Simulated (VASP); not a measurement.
**CrO2 under several levels and settings**

Several runs on CrO2, each with its own level, job or cell. The steps: reference run, relaxing cell and atoms (TPSS, through ASE), volume scan with PBE + D3 + U, fit for PBE + D3 + U and total and projected DOS (B3LYP + D3, cell strained). Left out of this account: 1 further run (vcrelax: it stopped with no message). The start is a cell from a database of measured crystal structures.

Main program and level: VASP 6.6.1; PBE, spin-polarised from a ferromagnetic start; plane waves and PAW (Cr_pv, O), in the first sound run; inputs show where later runs differ.

## (1) Starting point

It takes space group P4_2/mnm (No. 136, tetragonal). Conventional cell: a = 4.421 Å, b = 4.421 Å, c = 2.917 Å, α = 90.00°, β = 90.00°, γ = 90.00°. Nearest to Cr lie 6 O at 1.88 to 1.92 Å. Nearest to O lie 3 Cr at 1.88 to 1.92 Å. Farther neighbours and most contacts between anions are not listed.

Structure file:

```xyz
6
Lattice="4.4210 0.0000 0.0000 0.0000 4.4210 0.0000 0.0000 0.0000 2.9170" Properties=species:S:1:pos:R:3 pbc="T T T"
Cr    2.2105    2.2105    1.4585
Cr    0.0000    0.0000    0.0000
O     3.5412    0.8798    1.4585
O     3.0903    3.0903    0.0000
O     0.8798    3.5412    1.4585
O     1.3307    1.3307    0.0000
```

## (2) Reference run

A single point gives energy, forces and stress at these settings. PBE, the usual starting point, adds the gradient of the density.

File INCAR:

```
SYSTEM = CrO2
PREC = Accurate
ENCUT = 520
EDIFF = 1E-06
NELM = 100
ISMEAR = -1
SIGMA = 0.05
LREAL = .FALSE.
ALGO = Normal
GGA = PE
NBANDS = 33
ISPIN = 2
MAGMOM = 3 3 0 0 0 0
LMAXMIX = 4
LORBIT = 11
LWAVE = .FALSE.
LCHARG = .FALSE.
KPAR = 2
ISIF = 2
```

File POSCAR:

```
CrO2
1.0
    4.4210000000      0.0000000000      0.0000000000
    0.0000000000      4.4210000000      0.0000000000
    0.0000000000      0.0000000000      2.9170000000
Cr O
2 4
Direct
    0.5000000000      0.5000000000      0.5000000000
    0.0000000000      0.0000000000      0.0000000000
    0.8010000000      0.1990000000      0.5000000000
    0.6990000000      0.6990000000      0.0000000000
    0.1990000000      0.8010000000      0.5000000000
    0.3010000000      0.3010000000      0.0000000000
```

File KPOINTS:

```
Automatic mesh
0
Gamma
6 6 9
0 0 0
```

The projector-augmented-wave data sets are Cr_pv and O (PBE family, release 64).

The run is started by

```console
> mpirun -np 2 vasp_std
```

Output:

```text
[banner, memory and clock lines left out]
running    2 mpi-ranks, on    1 nodes
 distrk:  each k-point on    1 cores,    2 groups
 distr:  one band on    1 cores,    1 groups

 POSCAR found type information on POSCAR CrO
 POSCAR found :  2 types and       6 ions
 LDA part: xc-table for (Slater+PW92), standard interpolation
 POSCAR, INCAR and KPOINTS ok, starting setup
 FFT: planning ... GRIDC
 FFT: planning ... GRID_SOFT
 FFT: planning ... GRID
 WAVECAR not read
 entering main loop
       N       E                     dE             d eps       ncg     rms          rms(c)
DAV:   1     0.596690278110E+03    0.59669E+03   -0.26715E+04  6600   0.165E+03
DAV:   2    -0.128374832095E+02   -0.60953E+03   -0.56177E+03  7348   0.488E+02
DAV:   3    -0.649022256021E+02   -0.52065E+02   -0.51238E+02  6928   0.155E+02
DAV:   4    -0.659871825351E+02   -0.10850E+01   -0.10810E+01  7725   0.223E+01
DAV:   5    -0.660157917622E+02   -0.28609E-01   -0.28599E-01  8412   0.324E+00    0.423E+01
DAV:   6    -0.577855572614E+02    0.82302E+01   -0.90248E+01  7669   0.919E+01    0.387E+01
DAV:   7    -0.528430918694E+02    0.49425E+01   -0.63403E+01  7287   0.946E+01    0.191E+01
DAV:   8    -0.508759361456E+02    0.19672E+01   -0.57659E+00  7037   0.208E+01    0.837E+00
DAV:   9    -0.502211009018E+02    0.65484E+00   -0.13160E+00  8500   0.127E+01    0.249E+00
DAV:  10    -0.502487806575E+02   -0.27680E-01   -0.22046E-01  7300   0.347E+00    0.159E+00
DAV:  11    -0.502501485906E+02   -0.13679E-02   -0.32802E-02  8004   0.193E+00    0.798E-01
DAV:  12    -0.502463858725E+02    0.37627E-02   -0.98552E-03  9000   0.893E-01    0.342E-01
DAV:  13    -0.502460516047E+02    0.33427E-03   -0.92462E-04  7766   0.330E-01    0.161E-01
DAV:  14    -0.502459561999E+02    0.95405E-04   -0.35658E-04  7545   0.199E-01    0.502E-02
DAV:  15    -0.502459522218E+02    0.39781E-05   -0.91419E-05  7771   0.883E-02    0.257E-02
DAV:  16    -0.502459483329E+02    0.38890E-05   -0.14752E-05  8106   0.381E-02    0.132E-02
DAV:  17    -0.502459482205E+02    0.11234E-06   -0.45847E-06  6323   0.130E-02
   1 F= -.50245948E+02 E0= -.50239998E+02  d E =-.119004E-01  mag=     4.0000
```

Wall time 2.4 min (2 MPI ranks of AMD EPYC 7R43, shared host); peak memory 0.5 GiB.

Lines that name or quote the potential files are left out of all logs, and their timing lines are given in words.

OUTCAR, selected parts (step 2):

```text
ion  position               nearest neighbor table
   1  0.500  0.500  0.500-   3 1.88   5 1.88   4 1.92   6 1.92   4 1.92   6 1.92
   2  0.000  0.000  0.000-   4 1.88   6 1.88   5 1.92   3 1.92   3 1.92   5 1.92
   3  0.801  0.199  0.500-   1 1.88   2 1.92   2 1.92
   4  0.699  0.699  0.000-   2 1.88   1 1.92   1 1.92
   5  0.199  0.801  0.500-   1 1.88   2 1.92   2 1.92
   6  0.301  0.301  0.000-   2 1.88   1 1.92   1 1.92

  LATTYP: Found a simple tetragonal cell.
 ALAT       =     4.4210000000
 C/A-ratio  =     0.6598054739

 Subroutine GETGRP returns: Found 16 space group operations
 (whereof  8 operations were pure point group operations)

The static configuration has the point symmetry D_2h.
 The point group associated with its full space group is D_4h.

 Found     50 irreducible k-points:

   k-points           NKPTS =     50   k-points in BZ     NKDIM =     50   number of bands    NBANDS=     33

   dimension x,y,z NGX =    36 NGY =   36 NGZ =   24
   dimension x,y,z NGXF=    72 NGYF=   72 NGZF=   48

   ENCUT  =  520.0 eV  38.22 Ry    6.18 a.u.   8.22  8.22  5.42*2*pi/ulx,y,z

   NELECT =      48.0000    total number of electrons

 k-points in reciprocal lattice and weights: Automatic mesh
   0.00000000  0.00000000  0.00000000       0.003
   0.16666667  0.00000000  0.00000000       0.012
   0.33333333  0.00000000  0.00000000       0.012
   0.50000000  0.00000000  0.00000000       0.006
   0.16666667  0.16666667  0.00000000       0.012
   0.33333333  0.16666667  0.00000000       0.025
   0.50000000  0.16666667  0.00000000       0.012
   0.33333333  0.33333333  0.00000000       0.012
   0.50000000  0.33333333  0.00000000       0.012
[...]
0.50000000  0.33333333  0.44444444       0.025
   0.50000000  0.50000000  0.44444444       0.006

 average (electrostatic) potential at core
       1 -71.8192       2 -71.8192       3 -69.7760       4 -69.7760       5 -69.7760
       6 -69.7760

 E-fermi :   5.7062

 spin component 1
 k-point     1 :       0.0000    0.0000    0.0000
  band No.  band energies     occupation
    ...
     23       4.4561      1.00000
     24       4.5406      1.00000
     25       4.5586      1.00000
     26       4.5586      1.00000
     27       5.0541      1.00000
     28       6.7670      0.00000
     29       6.8857      0.00000
     30       9.3048      0.00000
     31       9.3048      0.00000
     32      10.3612      0.00000
    ...

 k-point     2 :       0.1667    0.0000    0.0000
  band No.  band energies     occupation
    ...
     23       4.7343      1.00000
     24       4.7921      1.00000
     25       4.8597      1.00000
     26       4.9945      1.00000
     27       5.1149      0.99999
     28       6.7666      0.00000
     29       7.1604      0.00000
     30       9.2089      0.00000
     31       9.2402      0.00000
     32      10.2293      0.00000
    ...

 k-point     3 :       0.3333    0.0000    0.0000
  band No.  band energies     occupation
    ...
     23       4.7180      1.00000
     24       4.9664      1.00000
     25       5.1190      0.99999
     26       5.3952      0.99801
     27       5.5406      0.96481
     28       6.4510      0.00000
     29       8.0356      0.00000
     30       9.0266      0.00000
     31       9.0868      0.00000
     32       9.7495      0.00000
    ...

 k-point     4 :       0.5000    0.0000    0.0000
  band No.  band energies     occupation
    ...
     22       4.0904      1.00000
     23       4.9027      1.00000
     24       4.9027      1.00000
     25       5.4257      0.99635
     26       5.4257      0.99635
     27       6.0164      0.00201
     28       6.0164      0.00201
     29       8.9689      0.00000
     30       8.9689      0.00000
     31       8.9773      0.00000
    ...

 k-point     5 :       0.1667    0.1667    0.0000
  band No.  band energies     occupation
    ...
     23       4.5643      1.00000
     24       4.7170      1.00000
     25       4.9322      1.00000
     26       5.3068      0.99966
     27       5.4158      0.99700
     28       6.7174      0.00000
     29       7.3679      0.00000
     30       9.0560      0.00000
     31       9.2992      0.00000
     32      10.0623      0.00000
    ...

 k-point     6 :       0.3333    0.1667    0.0000
  band No.  band energies     occupation
    ...
     22       4.2240      1.00000
     23       4.5629      1.00000
     24       4.8202      1.00000
     25       4.9530      1.00000
     26       5.4615      0.99257
     27       5.8308      0.07647
     28       6.5269      0.00000
     29       8.0075      0.00000
     30       8.9640      0.00000
     31       9.2192      0.00000
    ...

  Total        1.1965052      1.1965052      0.7814510     -0.0000000      0.0000000      0.0000000
  in kB       33.6238704     33.6238704     21.9601278     -0.0000000      0.0000000      0.0000000
  external PRESSURE =      29.7359562 kB  Pullay stress =       0.0000000 kB

  energy-cutoff  :      520.00
  volume of cell :       57.01
      direct lattice vectors                 reciprocal lattice vectors
     4.421000000  0.000000000  0.000000000     0.226193169  0.000000000  0.000000000
     0.000000000  4.421000000  0.000000000     0.000000000  0.226193169  0.000000000
     0.000000000  0.000000000  2.917000000     0.000000000  0.000000000  0.342817964

 POSITION                                       TOTAL-FORCE (eV/Angst)
 -----------------------------------------------------------------------------------
      2.21050      2.21050      1.45850         0.000000     -0.000000      0.000000
      0.00000      0.00000      0.00000         0.000000     -0.000000      0.000000
      3.54122      0.87978      1.45850         0.190726     -0.190726      0.000000
      3.09028      3.09028      0.00000        -0.190726     -0.190726      0.000000
      0.87978      3.54122      1.45850        -0.190726      0.190726      0.000000
      1.33072      1.33072      0.00000         0.190726      0.190726      0.000000
 -----------------------------------------------------------------------------------
    total drift:                                0.000000      0.000000      0.000000

  FREE ENERGIE OF THE ION-ELECTRON SYSTEM (eV)
  ---------------------------------------------------
  free  energy   TOTEN  =       -50.2459482205 eV

  energy  without entropy=      -50.2340478008  energy(sigma->0) =      -50.23999801

 total charge
# of ion       s       p       d       tot
------------------------------------------
    1        0.366   6.463   4.030  10.860
    2        0.366   6.463   4.030  10.860
    3        1.572   3.463   0.000   5.035
    4        1.572   3.463   0.000   5.035
    5        1.572   3.463   0.000   5.035
    6        1.572   3.463   0.000   5.035
--------------------------------------------------
tot          7.021  26.778   8.060  41.859

 magnetization (x)
# of ion       s       p       d       tot
------------------------------------------
    1        0.024   0.031   2.049   2.105
    2        0.024   0.031   2.049   2.105
    3       -0.003  -0.075   0.000  -0.078
    4       -0.003  -0.075   0.000  -0.078
    5       -0.003  -0.075   0.000  -0.078
    6       -0.003  -0.075   0.000  -0.078
--------------------------------------------------
tot          0.038  -0.238   4.098   3.898

[... 6 further parts left out ...]
```

The magnetic state follows from one typed start and may not be the lowest. LASPH is off, so gradient terms of the non-spherical density inside the spheres are left out; for open d or f shells this can shift gaps and moments. At this level the cell is under a pressure of 3.0 GPa, so at these settings it is away from equilibrium. Oxides and halides of Cr are often magnetic insulators, and a metal at this level, without U or exact exchange, may be an artefact.

This step gave:

```yaml
scf_cycles: 17
electrons: 48
bands: 33
irreducible_k_points: 50
symmetry_operations: 16
free_energy_toten: -50.2459 eV
energy_at_zero_smearing: -50.2400 eV
fermi_energy: 5.706 eV
pressure: 2.974 GPa
moment_of_the_cell_from_the_last_line_of_the_log: 4 μB
metallic: yes
```

Spin moment in the PAW sphere by atom:

```csv
atom,spin moment in the PAW sphere (μB)
Cr1,2.10
Cr2,2.10
O3,-0.08
O4,-0.08
O5,-0.08
O6,-0.08
```

Force by atom:

```csv
atom,x (eV/Å),y (eV/Å),z (eV/Å),size
Cr1,0.000,0.000,0.000,0.000
Cr2,0.000,0.000,0.000,0.000
O3,0.191,-0.191,0.000,0.270
O4,-0.191,-0.191,0.000,0.270
O5,-0.191,0.191,0.000,0.270
O6,0.191,0.191,0.000,0.270
```

The pressure is 2.97 GPa and the largest force 0.270 eV/Å, so the cell is not at a minimum at these settings.

[end of part 1 of 6]

[Lines on the potential files, build, host, timing and source positions are cut from VASP's logs without a mark.]

[Logs are printed without paths, hosts, clocks, repeated set-up lines and the standing remarks that a program may print on its own settings, such as how far it seeks lower states.]

[Hosts, paths, dates, database ids (printed as entryN), source tags and the programs' standing remarks are cut or masked in the printed files.]

[A measured line is paired with the nearest computed mode of its activity, which favours agreement.]

[In band tables of VASP the shares of atoms and orbitals are scaled to a sum of 1 inside the atoms' spheres.]
